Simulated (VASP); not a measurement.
# BiClO (P1) in VASP: single point with PBEsol

Aim: the single point of BiClO with PBEsol.

Everything below comes from runs of VASP 6.6.1. Logs are shortened: lines on timing, memory, paths and dates and some standing lists are left out, and cuts for length are marked.

### Step 1. The cell of the first run

The typed cell holds 6 atoms: a = 3.897 Å, b = 3.871 Å, c = 7.320 Å, α = 89.67°, β = 89.07°, γ = 90.76°.

### Step 2. Single point, PBEsol

Input file INCAR:

```
PREC     = Accurate       # precision mode
ENCUT    = 520            # plane-wave cutoff, eV
EDIFF    = 1E-7           # SCF threshold, eV
ISMEAR   = 0              # smearing method
SIGMA    = 0.1            # smearing width, eV
LREAL    = F              # projectors in reciprocal space
LASPH    = T              # aspherical terms in the spheres
NELM     = 100            # most SCF steps
ALGO     = Fast           # electronic algorithm
ISIF     = 2              # what is computed and relaxed
LWAVE    = F              # write WAVECAR
LCHARG   = F              # write CHGCAR
GGA      = PS             # functional
NBANDS   = 37             # bands
```

Input file KPOINTS:

```
Automatic mesh
0
Gamma
  6 6 4
```

Input file POSCAR:

```
BiClO
1.0
    3.8961741678     -0.0593132633      0.0641381016
    0.0059967227      3.8704676388      0.0788398040
   -0.0033353739     -0.1066089269      7.3191202101
Bi Cl O
2 2 2
Direct
    0.5261050782     -0.0071949994      0.3293079598
    0.0062928617      0.4878174598      0.6709768643
   -0.0000137493      0.4729035678      0.1555086558
    0.5092728911     -0.0096578669      0.8513993964
    0.0078028270     -0.0040358627      0.4980180783
    0.4775590631      0.5085638227      0.5010114241
```

Potentials or basis: VASP PAW PBE potentials, release 64 (Bi_d, Cl, O).

Launch:

```sh
$ cat potpaw_PBE.64/Bi_d/POTCAR potpaw_PBE.64/Cl/POTCAR potpaw_PBE.64/O/POTCAR > POTCAR
$ mpirun -np 1 vasp_std > vasp.out
```

OUTCAR:

```text
PREC = Accurate
   ENCUT = 520
   EDIFF = 1E-7
   ISMEAR = 0
   LREAL = F
   LASPH = T
   NELM = 100
   ISIF = 2
   GGA = PS

 ion  position               nearest neighbor table
   1  0.526  0.993  0.329-   6 2.26   5 2.26   5 2.35   6 2.37   3 2.88   3 3.02   3 3.07   3 3.14
                             2 3.68   2 3.71   2 3.72   2 3.75
   2  0.006  0.488  0.671-   6 2.20   5 2.29   5 2.33   6 2.43   4 3.00   4 3.05   4 3.06   4 3.07
                             1 3.68   1 3.71   1 3.72   1 3.75
   3  1.000  0.473  0.156-   1 2.88   1 3.02   1 3.07   1 3.14
   4  0.509  0.990  0.851-   2 3.00   2 3.05   2 3.06   2 3.07
   5  0.008  0.996  0.498-   1 2.26   2 2.29   2 2.33   1 2.35
   6  0.478  0.509  0.501-   2 2.20   1 2.26   1 2.37   2 2.43

  LATTYP: Found a triclinic cell.
 ALAT       =     3.8971534362
 B/A-ratio  =     2.1421550349
 C/A-ratio  =     0.9933596997
 COS(alpha) =     0.0011373501
 COS(beta)  =     0.0133326557
 COS(gamma) =     0.4810433125

  Lattice vectors:

 A1 = (   3.8961741678,  -0.0593132633,   0.0641381016)
 A2 = (   3.8928387939,  -0.1659221902,   7.3832583117)
 A3 = (  -0.0059967227,  -3.8704676388,  -0.0788398040)

Analysis of symmetry for initial positions (statically):
=====================================================================
 Subroutine PRICEL returns:
 Original cell was already a primitive cell.

 Routine SETGRP: Setting up the symmetry group for a
 triclinic supercell.

 Subroutine GETGRP returns: Found  1 space group operations
 (whereof  1 operations were pure point group operations)
 out of a pool of  2 trial point group operations.

The static configuration has the point symmetry C_1 .

Analysis of symmetry for dynamics (positions and initial velocities):
=====================================================================
 Subroutine PRICEL returns:
 Original cell was already a primitive cell.

 Routine SETGRP: Setting up the symmetry group for a
 triclinic supercell.

 Subroutine GETGRP returns: Found  1 space group operations
 (whereof  1 operations were pure point group operations)
 out of a pool of  2 trial point group operations.

The dynamic configuration has the point symmetry C_1 .

 Subroutine INISYM returns: Found  1 space group operations
 (whereof  1 operations are pure point group operations),
 and found     1 'primitive' translations

----------------------------------------------------------------------------------------

                                     Primitive cell

  volume of cell :     110.4086

  direct lattice vectors                    reciprocal lattice vectors
     3.896174168 -0.059313263  0.064138102     0.256654120 -0.000399912  0.000111134
     0.005996723  3.870467639  0.078839804     0.003870017  0.258284048  0.003763880
    -0.003335374 -0.106608927  7.319120210    -0.002290770 -0.002778669  0.136586926

  length of vectors
     3.897153436  3.871275167  7.319897352     0.256654456  0.258340460  0.136634391

  position of ions in fractional coordinates (direct lattice)
     0.526105078  0.992805001  0.329307960
     0.006292862  0.487817460  0.670976864
     0.999986251  0.472903568  0.155508656
     0.509272891  0.990342133  0.851399396
     0.007802827  0.995964137  0.498018078
     0.477559063  0.508563823  0.501011424

  ion indices of the primitive-cell ions
   primitive index   ion index
                 1           1
                 2           2
                 3           3
                 4           4
                 5           5
                 6           6

----------------------------------------------------------------------------------------

 KPOINTS: Automatic mesh

Automatic generation of k-mesh.
 Grid dimensions read from file:
 generate k-points for:    6    6    4

 Generating k-lattice:

  Cartesian coordinates                     Fractional coordinates (reciprocal lattice)
     0.042775687 -0.000066652  0.000018522     0.166666667 -0.000000000  0.000000000
     0.000645003  0.043047341  0.000627313    -0.000000000  0.166666667  0.000000000
    -0.000572692 -0.000694667  0.034146731     0.000000000  0.000000000  0.250000000

  Length of vectors
     0.042775743  0.043056743  0.034158598

  Shift w.r.t. Gamma in fractional coordinates (k-lattice)
     0.000000000  0.000000000  0.000000000

 Subroutine IBZKPT returns following result:
 ===========================================

 Found     76 irreducible k-points:

 Following reciprocal coordinates:
            Coordinates               Weight
  0.000000  0.000000  0.000000      1.000000
  0.166667  0.000000  0.000000      2.000000
  0.333333 -0.000000  0.000000      2.000000
  0.500000  0.000000  0.000000      1.000000
 -0.000000  0.166667  0.000000      2.000000
  0.166667  0.166667  0.000000      2.000000
[... 16 lines left out ...]
  0.333333  0.000000  0.250000      2.000000
  0.500000  0.000000  0.250000      2.000000
 [... further k-points ...]
   k-points           NKPTS =     76   k-points in BZ     NKDIM =     76   number of bands    NBANDS=     37
   number of dos      NEDOS =    301   number of ions     NIONS =      6
   total plane-waves  NPLWV =  48600
   dimension x,y,z NGX =    30 NGY =   30 NGZ =   54
   dimension x,y,z NGXF=    60 NGYF=   60 NGZF=  108
   ions per type =               2   2   2
   NGX,Y,Z   is equivalent  to a cutoff of  12.80, 12.88, 12.26 a.u.
   NGXF,Y,Z  is equivalent  to a cutoff of  25.59, 25.77, 24.53 a.u.
 SYSTEM =  unknown system
   PREC   = accura    normal or accurate (medium, high low for compatibility)
   ISTART =      0    job   : 0-new  1-cont  2-samecut
   ICHARG =      2    charge: 1-file 2-atom 10-const
   ISPIN  =      1    spin polarized calculation?
   LNONCOLLINEAR =      F non collinear calculations
   LSORBIT =      F    spin-orbit coupling
   LASPH  =      T    aspherical Exc in radial PAW
   ENCUT  =  520.0 eV  38.22 Ry    6.18 a.u.   7.25  7.20 13.61*2*pi/ulx,y,z
   NELM   =    100;   NELMIN=  2; NELMDL= -5     # of ELM steps
   EDIFF  = 0.1E-06   stopping-criterion for ELM
   LREAL  =      F    real-space projection
   EDIFFG = 0.1E-05   stopping-criterion for IOM
   NSW    =      0    number of steps for IOM
   IBRION =     -1    ionic relax: 0-MD 1-quasi-New 2-CG
   NFREE  =      0    steps in history (QN), initial steepest desc. (CG)
   ISIF   =      2    stress and relaxation
   ISYM   =      2    0-nonsym 1-usesym 2-fastsym
   POTIM  = 0.5000    time-step for ionic-motion
   TEBEG  =    0.0;   TEEND  =   0.0 temperature during run
   PSTRESS=    0.0 pullay stress
   NELECT =      56.0000    total number of electrons
   NUPDOWN=      -1.0000    fix difference up-down
   EMIN   =  10.00;   EMAX   =-10.00  energy-range for DOS
   EFERMI =   0.00;   METHOD = LEGACY
   ISMEAR =     0;   SIGMA  =   0.10  broadening in eV -4-tet -1-fermi 0-gaus
   EFERMI_NEDOS =   21; number of points for ismear=-14 and -15
   IALGO  =     68    algorithm
   IMIX   =      4    mixing-type and parameters
     AMIX     =   0.40;   BMIX     =  1.00
     AMIX_MAG =   1.60;   BMIX_MAG =  1.00
  volume/ion in A,a.u.               =      18.40       124.18
  Fermi-wavevector in a.u.,A,eV,Ry     =   1.305579  2.467187 23.191632  1.704537
  Thomas-Fermi vector in A             =   2.436439
   LORBIT       =      0    0 simple, 1 ext, 2 COOP (PROOUT), +10 PAW based schemes
   GGA     = PS    functional components
   LHFCALC =     F    Hartree Fock is set to
   AEXX    =    0.0000 exact exchange contribution
   IVDW    =     0    specifies the selected vdW correction
   LEPSILON=     F    determine dielectric tensor
   LRPA    =     F    only Hartree local field effects (RPA)
 non-spin polarized calculation
 RMM-DIIS sequential band-by-band and
 Gauss-broadening in eV      SIGMA  =   0.10
  energy-cutoff  :      520.00
  volume of cell :      110.41
 maximum number of plane-waves:      2996
 NGX is ok and might be reduce to    30
   NGX = 15   NGY = 15   NGZ = 27

 number of electron      56.0000001 magnetization

 Free energy of the ion-electron system (eV)
  ---------------------------------------------------
  ext. energy  EPLUGINS =         0.00000000
  ---------------------------------------------------
  free energy    TOTEN  =       -30.74084908 eV

  energy without entropy =      -30.74084908  energy(sigma->0) =      -30.74084908

 E-fermi :   5.2645     XC(G=0): -10.5637

 val. band max:        4.7997877467   @ k =   0.5000   0.0000   0.0000
 cond. band min:       7.2184615141   @ k =   0.0000   0.0000   0.5000
 fundamental gap:      2.4186737674
 Fermi energy:         5.2644630114

 k-point     1 :       0.0000    0.0000    0.0000
  band No.  band energies     occupation
      1     -17.1032      2.00000
      2     -16.9029      2.00000
      3     -16.8914      2.00000
      4     -16.8747      2.00000
      5     -16.8658      2.00000
      6     -16.8383      2.00000
[... 29 lines left out ...]
     36      13.8944      0.00000
     37      14.2195      0.00000

 k-point     2 :       0.1667    0.0000    0.0000
  band No.  band energies     occupation
      1     -17.0945      2.00000
      2     -16.9053      2.00000
      3     -16.8889      2.00000
      4     -16.8704      2.00000
      5     -16.8582      2.00000
      6     -16.8494      2.00000
[... 29 lines left out ...]
     36      14.2294      0.00000
     37      14.3802      0.00000

 k-point     3 :       0.3333   -0.0000    0.0000
  band No.  band energies     occupation
      1     -17.0739      2.00000
      2     -16.9573      2.00000
      3     -16.8860      2.00000
      4     -16.8806      2.00000
      5     -16.8552      2.00000
      6     -16.8494      2.00000
[... 29 lines left out ...]
     36      14.4014      0.00000
     37      14.7449      0.00000
[... 761 lines left out ...]
 k-point    23 :       0.3333    0.0000    0.2500
  band No.  band energies     occupation
      1     -17.0739      2.00000
      2     -16.9573      2.00000
      3     -16.8860      2.00000
      4     -16.8807      2.00000
      5     -16.8554      2.00000
      6     -16.8496      2.00000
[... 29 lines left out ...]
     36      14.6914      0.00000
     37      15.4369      0.00000

 k-point    24 :       0.5000    0.0000    0.2500
  band No.  band energies     occupation
      1     -17.0436      2.00000
      2     -17.0182      2.00000
      3     -16.8843      2.00000
      4     -16.8767      2.00000
      5     -16.8582      2.00000
      6     -16.8561      2.00000
[... 29 lines left out ...]
     36      14.8657      0.00000
     37      15.0236      0.00000

 [... further k-points ...]

------------------------ aborting loop because EDIFF is reached ----------------------------------------

  FORCE on cell =-STRESS in cart. coord.  units (eV):
  Direction    XX          YY          ZZ          XY          YZ          ZX
  --------------------------------------------------------------------------------------
  -------------------------------------------------------------------------------------
  Total        0.8832315      0.8084810      1.0252041      0.7604917     -0.6017583     -0.7574167
  in kB       12.8168768     11.7321465     14.8770904     11.0357580     -8.7323220    -10.9911346
  external PRESSURE =      13.1420379 kB  Pullay stress =       0.0000000 kB

 VOLUME and BASIS-vectors are now :
 -----------------------------------------------------------------------------
  energy-cutoff  :      520.00
  volume of cell :      110.41
      direct lattice vectors                 reciprocal lattice vectors
     3.896174168 -0.059313263  0.064138102     0.256654120 -0.000399912  0.000111134
     0.005996723  3.870467639  0.078839804     0.003870017  0.258284048  0.003763880
    -0.003335374 -0.106608927  7.319120210    -0.002290770 -0.002778669  0.136586926

 POSITION                                       TOTAL-FORCE (eV/Angst)
 -----------------------------------------------------------------------------------
      2.05465      3.77631      2.52226        -0.321337      0.150302     -0.215993
      0.02521      1.81618      4.94982        -0.306836      0.136518      0.245876
      3.89844      1.75447      1.23961         0.100290      0.308998     -0.205936
      1.98731      3.71211      6.34224        -0.227058     -0.009831      0.036915
      0.03471      3.80129      3.72408        -0.336465      0.013221      0.204466
      1.86203      1.88664      3.73769         1.091407     -0.599210     -0.065327
 -----------------------------------------------------------------------------------
    total drift:                                0.000376      0.000832      0.000208

  FREE ENERGIE OF THE ION-ELECTRON SYSTEM (eV)
  ---------------------------------------------------
  free  energy   TOTEN  =       -30.7408490792 eV

  energy  without entropy=      -30.7408490792  energy(sigma->0) =      -30.74084908
```

Run time: 4.5 min. Hardware: 1 thread of Intel Xeon 6975P-C (Granite Rapids), shared host; peak memory 0.39 GiB.

What came out:

```yaml
Free_energy: -30.7408 eV
Pressure: 1.3 GPa
Largest_force: 1.247 eV/Å
Band_gap_on_the_k_mesh: 2.42 eV (least direct gap 2.79 eV)
```

Forces in eV/Å, atoms in the order of the input:
```
Bi  -0.321  0.150 -0.216
Bi  -0.307  0.137  0.246
Cl   0.100  0.309 -0.206
Cl  -0.227 -0.010  0.037
O   -0.336  0.013  0.204
O    1.091 -0.599 -0.065
```

Levels at points of the mesh, in eV from the valence-band top:
```csv
k point,band 25,band 26,band 27,band 28,band 29,band 30,band 31,band 32
"(0.00, 0.00, 0.00)",-1.27,-1.20,-0.91,-0.79,2.97,3.61,5.25,5.48
"(0.50, 0.00, 0.00)",-0.99,-0.96,-0.18,0.00,4.42,4.55,5.10,5.17
"(0.00, 0.50, 0.00)",-1.02,-0.92,-0.16,-0.08,4.35,4.45,5.05,5.18
"(0.50, 0.50, 0.00)",-0.82,-0.74,-0.71,-0.64,4.10,4.14,5.58,5.87
"(0.00, 0.00, 0.50)",-0.96,-0.91,-0.47,-0.37,2.42,2.86,5.30,5.45
"(0.50, 0.00, 0.50)",-0.83,-0.69,-0.12,-0.06,4.26,4.37,5.03,5.28
"(0.00, 0.50, 0.50)",-0.83,-0.72,-0.12,-0.10,4.21,4.24,4.96,5.28
"(0.50, 0.50, 0.50)",-1.49,-1.46,-0.74,-0.65,4.47,4.51,5.84,6.07
```

Caveat: the PAW data sets were made with another functional, which shifts forces and pressure a little; spin-orbit coupling is left out, which moves the levels of the heavy elements. A k mesh can miss the band edges.
